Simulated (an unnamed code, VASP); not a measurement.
# HgSe: VASP beside the unnamed code, part 2 of 2

Aim: how closely do two programs agree when they are given the same cell, functional and k mesh?

VASP 6.6.1 and the unnamed code.

So far: The starting structure; VASP: single point, LDA.

### 3. The unnamed code: single point, LDA

Level of this step: the unnamed code beside VASP: Kohn-Sham DFT, plane waves, LDA (unnamed code).

The unnamed code runs on its default PAW (the set named soft_2) files.

The same cell, functional (in two slightly different forms), mesh and smearing now go to the unnamed code, which takes its cutoff from its data sets.

input.yaml

```yaml
crystal:
  lattice:
    - [0.0, 6.078, 6.078]
    - [6.078, 0.0, 6.078]
    - [6.078, 6.078, 0.0]
  atoms:
    - { symbol: Hg, position: [0.0, 0.0, 0.0] }
    - { symbol: Hg, position: [0.0, 0.0, 0.5] }
    - { symbol: Hg, position: [0.0, 0.5, 0.0] }
    - { symbol: Hg, position: [0.0, 0.5, 0.5] }
    - { symbol: Hg, position: [0.5, 0.0, 0.0] }
    - { symbol: Hg, position: [0.5, 0.0, 0.5] }
    - { symbol: Hg, position: [0.5, 0.5, 0.0] }
    - { symbol: Hg, position: [0.5, 0.5, 0.5] }
    - { symbol: Se, position: [0.375, 0.375, 0.375] }
    - { symbol: Se, position: [0.375, 0.375, 0.875] }
    - { symbol: Se, position: [0.375, 0.875, 0.375] }
    - { symbol: Se, position: [0.375, 0.875, 0.875] }
    - { symbol: Se, position: [0.875, 0.375, 0.375] }
    - { symbol: Se, position: [0.875, 0.375, 0.875] }
    - { symbol: Se, position: [0.875, 0.875, 0.375] }
    - { symbol: Se, position: [0.875, 0.875, 0.875] }
hamiltonian:
  xc: lda
  pseudopotentials: { kind: paw }
kpoints:
  mp_grid: { grid: [2, 2, 2] }
scf:
  occupations: { method: gaussian, width: 0.05 }
  n_extra_bands: 8
output:
  forces: true
  stress: true
  eigenvalues: true
```

The run is started by

```sh
> dft run input.yaml --threads 4 --pin off --max-ram 9216MiB --backend cpu --events-out ev --progress --plain --runs-dir out
```

Numbers of over 12 decimals in the logs are rounded to 6 here.

The log of the run:

```text
scf.n_extra_bands = 8 over 144 filled bands (N_el = 288.0): the run solves 152 bands
Engine: dft, aarch64-unknown-linux-gnu
Pseudopotentials: kind: paw
Pseudopotential: Hg, paw, valence charge 20, recommended cutoff 420 eV (normal), Hg.paw
Pseudopotential: Se, paw, valence charge 16, recommended cutoff 420 eV (normal), Se.paw
Functional definition: SPW92
  exchange = slater_x
  correlation = pw_c
Crystal: 16 atoms, lattice volume = 449.068 Å³
Basis set: ecut = 420 eV, 8801 PW (Γ)
Bands: 152, of which v1, the nominal top of the filled ones, is band 144 counted from 1 (143 counted from 0)
Symmetry: 192 space group operations
Space group: F-43m (ITA 216), of the structure as read, at distance tolerance 7.7e-5 Å
k-points: 3 of 8
Non-local potential: Hg, projectors of the file, l = 0: 3, l = 1: 2, l = 2: 2, l = 3: 1
Non-local potential: Se, projectors of the file, l = 0: 2, l = 1: 2, l = 2: 3, l = 3: 1
PAW form: soft (Blöchl's): semilocal exchange-correlation on the pseudo side does not see the compensation charge
PAW frozen core: Hg, regenerated for the run's functional, and the local potential with it (the file was generated under x = pbe(κ = 0.804, μ = 0.219515), c = pbe(β = 0.066725))
PAW frozen core: Se, regenerated for the run's functional, and the local potential with it (the file was generated under x = pbe(κ = 0.804, μ = 0.219515), c = pbe(β = 0.066725))
PAW one-centre angular grid: Hg, 590 points (default); XC on 64 Gauss nodes
PAW one-centre angular grid: Se, 590 points (default); XC on 64 Gauss nodes
Initial density: superposition of atomic densities (neutral atoms: chi_scale 0, normalization atom), corrected by the library's trained network
Initial wavefunctions: pseudopotential atomic-orbital guess
Functional: x = slater, c = lda
SCF iter   1: F=—  HF=-151247.891521 eV  |F-HF|=—  |Δ(HF+E_count)|=         —  Δρ=4.44e-3  dr2=5.87e-2  ethr=1.77e-3  ⟨swp⟩=5.7  Hψ=1603  notcnv=0
preconditioner: auto → LDOS  [insulator: Δε(μ)=0.889 eV  Ē_g=8.283 eV  σ=0.050 eV  W_gap=0.67  n_scr=136 (ndim 8)  ℏωp=21.0 eV  f_vac=0.193  D(μ)=7.71/eV (n_scr^D=50)  ε∞_Penn≈7.4  β→1.0]
SCF iter   2: F=—  HF=-151247.890895 eV  |F-HF|=—  |Δ(HF+E_count)|=   6.26e-4  Δρ=2.04e-3  dr2=1.81e-2  ethr=2.04e-5  ⟨swp⟩=2.0  Hψ=1000  notcnv=0  defer=8
SCF iter   3: F=—  HF=-151247.882320 eV  |F-HF|=—  |Δ(HF+E_count)|=   8.58e-3  Δρ=4.32e-4  dr2=8.80e-4  ethr=6.27e-6  ⟨swp⟩=2.0  Hψ=857  notcnv=0  defer=8
SCF iter   4: F=—  HF=-151247.881796 eV  |F-HF|=—  |Δ(HF+E_count)|=   5.23e-4  Δρ=6.50e-5  dr2=1.70e-5  ethr=3.05e-7  ⟨swp⟩=2.0  Hψ=785  notcnv=0  defer=8
SCF iter   5: F=—  HF=-151247.882380 eV  |F-HF|=—  |Δ(HF+E_count)|=   5.84e-4  Δρ=9.35e-6  dr2=4.81e-7  ethr=5.92e-9  ⟨swp⟩=2.3  Hψ=860  notcnv=0  defer=8
SCF iter   6: F=-151247.882380 eV  HF=-151247.882380 eV  |F-HF|=1.25e-8  |Δ(HF+E_count)|=   2.99e-7  Δρ=3.00e-6  dr2=2.54e-8  ethr=3.47e-11  ⟨swp⟩=7.0  Hψ=1829  notcnv=0
SCF 1 converged in 6 iterations: F = -151247.882380 eV  dr2 = 2.54e-8
  greatest PAW one-centre occupation: 1.000 electrons in one spin orbital (limit 2), on the Hg atom at site 7 (counted from 0), in its partial waves of l = 0
SCF converged after 6 iterations
Free energy (F): -151247.882380 eV
Harris-Foulkes:  -151247.882380 eV  (|F-HF|=1.25e-8)
Internal energy: -151247.872738 eV  (E = F + TS)
E sigma→0 (E₀):  -151247.877559 eV
Entropy (-TS):   -0.009641 eV (-0.603 meV/atom)
Fermi energy:    8.609005 eV
--- Per-component energies (eV) ---
  E_band       = -7070.277530
  E_kinetic    = 5783.288684
  E_local      = -46337.411190  (includes V_loc(G=0)·N_el)
  E_nonlocal   = -4064.171378
  E_hartree    = 21147.512502
  E_xc         = -2576.631967
  E_vxc        = -2879.235189  (∫ρ·V_xc dr)
  E_paw        = -91856.678879  (= ΣΔE_a)
  E_vpaw       = -1867.775276  (= ΣTr[D̂ρ^β])
  E_aug_tail   = 0.001997  (compensation charges beyond the density's cutoff)
  E_ewald      = -33366.130147
  E_core_change = 22.347640  (= ΣΔE_core)
  E_smearing   = -0.009641  (= −TS)
  E_closure    = 0.000000  (closes the sum)
  Σ components = -151247.882380   (vs F -151247.882380, Δ=0.00e0)
--- Forces (eV/Å), atoms counted from 1 ---
  atom   1  Hg    -0.00000000    -0.00000000     0.00000000
  atom   2  Hg    -0.00000000     0.00000000     0.00000000
  atom   3  Hg    -0.00000000     0.00000000     0.00000000
  atom   4  Hg    -0.00000000     0.00000000     0.00000000
  atom   5  Hg    -0.00000000     0.00000000     0.00000000
  atom   6  Hg    -0.00000000     0.00000000     0.00000000
  atom   7  Hg    -0.00000000     0.00000000     0.00000000
  atom   8  Hg    -0.00000000     0.00000000     0.00000000
  atom   9  Se     0.00000000    -0.00000000    -0.00000000
  atom  10  Se     0.00000000    -0.00000000     0.00000000
  atom  11  Se     0.00000000    -0.00000000    -0.00000000
  atom  12  Se     0.00000000    -0.00000000     0.00000000
  atom  13  Se     0.00000000    -0.00000000     0.00000000
  atom  14  Se     0.00000000    -0.00000000    -0.00000000
  atom  15  Se     0.00000000    -0.00000000    -0.00000000
  atom  16  Se     0.00000000    -0.00000000    -0.00000000
  max |Σ_I F_I| component: 4.03e-16 eV/Å
--- Stress (GPa, compression-positive) ---
       -0.024431      -0.000000      -0.000000
        0.000000      -0.024431       0.000000
        0.000000      -0.000000      -0.024431
  P = ⅓ Tr σ = -0.0244 GPa (-0.244 kbar)
--- Band table (eV) ---
  k-point 0: bands = [... 140 lower, 7.6038, 7.6038, 8.5938, 8.5938, 8.5938, 9.5268, 9.5268, 9.5268, ... 4 higher]
  k-point 1: bands = [... 140 lower, 8.0703, 8.0703, 8.0703, 8.0703, 9.5062, 9.5062, 11.1804, 11.1804, ... 4 higher]
  k-point 2: bands = [... 140 lower, 7.6015, 7.6015, 7.6015, 7.6015, 10.7538, 10.7538, 10.9735, 10.9735, ... 4 higher]
```

It took 2.8 s on 4 threads of Arm Neoverse V2, shared host; peak memory 1.1 GiB; 8.9 s of CPU time.

In the SCF lines HF is the Harris–Foulkes energy and dr2 the Hartree energy of the density residual, in eV; the loop may stop once dr2 is under the threshold and the program's other checks hold. Hψ counts applications of the Hamiltonian.

The run ends at a pressure of -0.02 GPa.

### 4. Side by side

Known differences besides the potentials themselves: the two LDA forms differ slightly; the data sets hold 288 valence electrons in the unnamed code (default PAW (the set named soft_2) files) and 144 in VASP; the cutoff is 420 eV in the unnamed code and 400 eV in VASP; the unnamed code makes its cores anew for this functional, VASP keeps those of its PBE data sets; VASP's log shows a relativistic correction to its local exchange, the unnamed code's none. Total energies have different zeros and are not compared.

Compared:

```
      quantity  unnamed  VASP  difference
pressure (GPa)   -0.02  0.58       -0.60
```

### 5. Summary of results

```
difference in pressure (single point, LDA) : -0.60 GPa
```

In words: The difference in pressure is -0.60 GPa (single point, LDA), within the 1 GPa picked in this series as the mark of a large difference. Such differences can come from data sets, numerical settings and the points named under the comparisons, not from the functional's error against experiment.

[Lines on the potential files, build, host, timing and source positions are cut from VASP's logs without a mark.]

[Logs are printed without paths, hosts, clocks, repeated set-up lines and the standing remarks that a program may print on its own settings, such as how far it seeks lower states.]

[Hosts, paths, dates, database ids (printed as entryN), source tags and the programs' standing remarks are cut or masked in the printed files.]
